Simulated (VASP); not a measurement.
# HfTeSe (P3m1) in VASP: notebook, part 2 of 2

VASP 6.6.1. The steps go on from the part before.

### 3 Single point, PBEsol

This run uses another cell than the first one, of 30.66 Å³/atom, 1.020 times its volume.

File INCAR:

```
PREC = Accurate ; ENCUT = 500
EDIFF = 1E-6 ; ISMEAR = -1
SIGMA = 0.05 ; LREAL = False
LASPH = True ; NELM = 120
ALGO = Normal ; ISIF = 2
LWAVE = False ; LCHARG = False
GGA = PS ; NBANDS = 18
GGA_COMPAT = False
```

File KPOINTS:

```
Automatic mesh
0
Gamma
  8 8 4
```

File POSCAR:

```
HfTeSe
1.0
    3.8840129109      0.0000000000      0.0000000000
   -1.9420064555      3.3636538495      0.0000000000
    0.0000000000      0.0000000000      7.0403628360
Hf Te Se
1 1 1
Direct
    0.0000000000      0.0000000000      0.9817656800
    0.6666666667      0.3333333333      0.2507150000
    0.3333333333      0.6666666667      0.7675193100
```

Potentials or basis: VASP PAW PBE potentials, release 64 (Hf_pv, Te, Se).

Run with:

```bash
> cat potpaw_PBE.64/Hf_pv/POTCAR potpaw_PBE.64/Te/POTCAR potpaw_PBE.64/Se/POTCAR > POTCAR
> mpirun -np 1 vasp_std > vasp.out
```

OUTCAR:

```text
PREC = Accurate
   ENCUT = 500
   EDIFF = 1E-6
   ISMEAR = -1
   LREAL = False
   LASPH = True
   NELM = 120
   ISIF = 2
   GGA = PS

 ion  position               nearest neighbor table
   1  0.000  0.000  0.982-   3 2.70   3 2.70   3 2.70   2 2.93   2 2.93   2 2.93
   2  0.667  0.333  0.251-   1 2.93   1 2.93   1 2.93
   3  0.333  0.667  0.768-   1 2.70   1 2.70   1 2.70

  LATTYP: Found a hexagonal cell.
 ALAT       =     3.8840129109
 C/A-ratio  =     1.8126517593

  Lattice vectors:

 A1 = (   3.8840129109,   0.0000000000,   0.0000000000)
 A2 = (  -1.9420064555,   3.3636538495,   0.0000000000)
 A3 = (   0.0000000000,   0.0000000000,   7.0403628360)

Analysis of symmetry for initial positions (statically):
=====================================================================
 Subroutine PRICEL returns:
 Original cell was already a primitive cell.

 Routine SETGRP: Setting up the symmetry group for a
 hexagonal supercell.

 Subroutine GETGRP returns: Found  6 space group operations
 (whereof  6 operations were pure point group operations)
 out of a pool of 24 trial point group operations.
[... 163 lines left out ...]

 E-fermi :   3.6304     XC(G=0):  -9.1556

 val. band max:        3.5828160568   @ k =   0.5000   0.0000   0.5000
 cond. band min:       3.6672827368   @ k =   0.5000   0.0000   0.2500
 fundamental gap:      0.0844666800
 Fermi energy:         3.6304383310

 k-point     1 :       0.0000    0.0000    0.0000
  band No.  band energies     occupation
      1     -28.0799      2.00000
      2     -28.0703      2.00000
      3     -28.0703      2.00000
      4      -9.8020      2.00000
      5      -7.6755      2.00000
      6      -1.4673      2.00000
[... 481 lines left out ...]
      5      -6.8456      2.00000
      6      -0.9418      2.00000
[... 10 lines left out ...]
     17       8.8913      0.00000
     18       9.6601      0.00000

 [... further k-points ...]

------------------------ aborting loop because EDIFF is reached ----------------------------------------

  FORCE on cell =-STRESS in cart. coord.  units (eV):
  Direction    XX          YY          ZZ          XY          YZ          ZX
  --------------------------------------------------------------------------------------
  -------------------------------------------------------------------------------------
  Total       -2.5106342     -2.5106342     -2.4479699      0.0000000      0.0000000      0.0000000
  in kB      -43.7327739    -43.7327739    -42.6412233      0.0000000      0.0000000      0.0000000
  external PRESSURE =     -43.3689237 kB  Pullay stress =       0.0000000 kB

 VOLUME and BASIS-vectors are now :
 -----------------------------------------------------------------------------
  energy-cutoff  :      500.00
  volume of cell :       91.98
      direct lattice vectors                 reciprocal lattice vectors
     3.884012911  0.000000000  0.000000000     0.257465674  0.148647876  0.000000000
    -1.942006456  3.363653849  0.000000000     0.000000000  0.297295752  0.000000000
     0.000000000  0.000000000  7.040362836     0.000000000  0.000000000  0.142038134

 POSITION                                       TOTAL-FORCE (eV/Angst)
 -----------------------------------------------------------------------------------
      0.00000      0.00000      6.91199        -0.000000      0.000000      0.013818
      1.94201      1.12122      1.76512         0.000000      0.000000     -0.592615
     -0.00000      2.24244      5.40361        -0.000000      0.000000      0.578797
 -----------------------------------------------------------------------------------
    total drift:                                0.000000     -0.000000      0.000488

  FREE ENERGIE OF THE ION-ELECTRON SYSTEM (eV)
  ---------------------------------------------------
  free  energy   TOTEN  =       -20.9759397708 eV

  energy  without entropy=      -20.9694698297  energy(sigma->0) =      -20.97270480
```

Run time: 27 s. Hardware: 1 thread of Intel Xeon 6975P-C (Granite Rapids), shared host; peak memory 0.23 GiB.

What came out:

- Free energy: -20.9759 eV
- Pressure: -4.3 GPa
- Largest force: 0.593 eV/Å
- Band gap on the k mesh: zero (band 11 reaches 3.83 eV, above the bottom of band 12 at 3.58 eV)

Forces in eV/Å, atoms in the order of the input:
```
Hf   0.000  0.000  0.014
Te   0.000  0.000 -0.593
Se   0.000  0.000  0.579
```

Stress tensor (GPa, compression positive):
```
-4.37  0.00  0.00
 0.00 -4.37  0.00
 0.00  0.00 -4.26
```

Caveat: the PAW data sets were made with another functional, which shifts forces and pressure a little; spin-orbit coupling is left out, which moves the levels of the heavy elements; this functional lacks dispersion, which binds the layers, so the pressure and a relaxed spacing across them are unreliable.
